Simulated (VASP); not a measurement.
A run of VASP 6.6.1:

INCAR

```
SYSTEM = VSe2
ALGO = Normal
AMIX = 0.2
AMIX_MAG = 0.8
BMIX = 1E-4
BMIX_MAG = 1E-4
DIPOL = 0.5 0.5 0.500
EDIFF = 1E-6
ENCUT = 520
GGA = PE
IDIPOL = 3
ISIF = 2
ISMEAR = 0
ISPIN = 2
IVDW = 12
KPAR = 4
LASPH = .TRUE.
LCHARG = .FALSE.
LDIPOL = .TRUE.
LMAXMIX = 4
LORBIT = 11
LREAL = .FALSE.
LVACPOTAV = .TRUE.
LVHAR = .TRUE.
LWAVE = .FALSE.
MAGMOM = 0 0 0 0 2 2
NBANDS = 38
NELM = 150
PREC = Accurate
SIGMA = 0.03
```

Contents of KPOINTS:

```
k-points
0
G
  12 12 1
  0 0 0
```

The input POSCAR:

```
VSe2                                    
1.0
    3.2943667993      0.0000000000      0.0000000000
   -1.6471833996      2.8530053379      0.0000000000
    0.0000000000      0.0000000000     27.2010000000
  Se              V             
     4     2
Direct
     0.6666666699999979    0.3333333300000021    0.3316634047192483
     0.3333333300000021    0.6666666699999979    0.4479048444607613
     0.6666666699999979    0.3333333300000021    0.5520951555392387
     0.3333333300000021    0.6666666699999979    0.6683365952807517
     1.0000000000000000    1.0000000000000000    0.3902275568126667
     1.0000000000000000    0.0000000000000000    0.6097724431873333
```

The input KPOINTS_OPT:

```
explicit points
67
Reciprocal
 0.0000000000  0.0000000000  0.0000000000 1
 0.0357142900  0.0000000000  0.0000000000 1
 0.0714285700  0.0000000000  0.0000000000 1
 0.1071428600  0.0000000000  0.0000000000 1
 0.1428571400  0.0000000000  0.0000000000 1
 0.1785714300  0.0000000000  0.0000000000 1
 0.2142857100  0.0000000000  0.0000000000 1
 0.2500000000  0.0000000000  0.0000000000 1
 0.2857142900  0.0000000000  0.0000000000 1
 0.3214285700  0.0000000000  0.0000000000 1
 0.3571428600  0.0000000000  0.0000000000 1
 0.3928571400  0.0000000000  0.0000000000 1
 0.4285714300  0.0000000000  0.0000000000 1
 0.4642857100  0.0000000000  0.0000000000 1
 0.5000000000  0.0000000000  0.0000000000 1
 0.4791666700  0.0416666700  0.0000000000 1
 0.4583333300  0.0833333300  0.0000000000 1
 0.4375000000  0.1250000000  0.0000000000 1
 0.4166666700  0.1666666700  0.0000000000 1
 0.3958333300  0.2083333300  0.0000000000 1
 0.3750000000  0.2500000000  0.0000000000 1
 0.3541666700  0.2916666700  0.0000000000 1
 0.3333333300  0.3333333300  0.0000000000 1
 0.3137254900  0.3137254900  0.0000000000 1
 0.2941176500  0.2941176500  0.0000000000 1
 0.2745098000  0.2745098000  0.0000000000 1
 0.2549019600  0.2549019600  0.0000000000 1
 0.2352941200  0.2352941200  0.0000000000 1
 0.2156862700  0.2156862700  0.0000000000 1
 0.1960784300  0.1960784300  0.0000000000 1
 0.1764705900  0.1764705900  0.0000000000 1
 0.1568627500  0.1568627500  0.0000000000 1
 0.1372549000  0.1372549000  0.0000000000 1
 0.1176470600  0.1176470600  0.0000000000 1
 0.0980392200  0.0980392200  0.0000000000 1
 0.0784313700  0.0784313700  0.0000000000 1
 0.0588235300  0.0588235300  0.0000000000 1
 0.0392156900  0.0392156900  0.0000000000 1
 0.0196078400  0.0196078400  0.0000000000 1
 0.0000000000  0.0000000000  0.0000000000 1
 0.0000000000  0.0000000000  0.0000000000 1
 0.0064075800 -0.0032037900  0.0000000000 1
-0.0064075800  0.0032037900  0.0000000000 1
 0.0186887700 -0.0093443800  0.0000000000 1
-0.0186887700  0.0093443800  0.0000000000 1
 0.0000000000  0.0055491300  0.0000000000 1
-0.0000000000 -0.0055491300  0.0000000000 1
 0.0000000000  0.0161849500  0.0000000000 1
-0.0000000000 -0.0161849500  0.0000000000 1
 0.5000000000  0.0000000000  0.0000000000 1
 0.5064075800 -0.0032037900  0.0000000000 1
 0.4935924200  0.0032037900  0.0000000000 1
 0.5186887700 -0.0093443800  0.0000000000 1
 0.4813112300  0.0093443800  0.0000000000 1
 0.5000000000  0.0055491300  0.0000000000 1
 0.5000000000 -0.0055491300  0.0000000000 1
 0.5000000000  0.0161849500  0.0000000000 1
 0.5000000000 -0.0161849500  0.0000000000 1
 0.3333333300  0.3333333300  0.0000000000 1
 0.3397409100  0.3301295400  0.0000000000 1
 0.3269257500  0.3365371200  0.0000000000 1
 0.3520221000  0.3239889500  0.0000000000 1
 0.3146445600  0.3426777100  0.0000000000 1
 0.3333333300  0.3388824600  0.0000000000 1
 0.3333333300  0.3277842000  0.0000000000 1
 0.3333333300  0.3495182800  0.0000000000 1
 0.3333333300  0.3171483800  0.0000000000 1
```

Potentials or basis: VASP PAW PBE potentials, release 64 (Se, V_sv).

Run with:

```console
$ cat potpaw_PBE.64/Se/POTCAR potpaw_PBE.64/V_sv/POTCAR > POTCAR
$ mpirun -np 4 vasp_std > vasp.out
```

Hardware: 4 MPI ranks on AMD EPYC 7R13 Processor (Zen 3), with other jobs on the host.

**Question.** Estimate the wall time of this run.

**Answer.** Wall time 9.1 min on 4 MPI ranks on AMD EPYC 7R13 Processor (Zen 3), with other jobs on the host, peak memory 0.68 GiB a rank. Counts: scf iterations 55, k points 19.
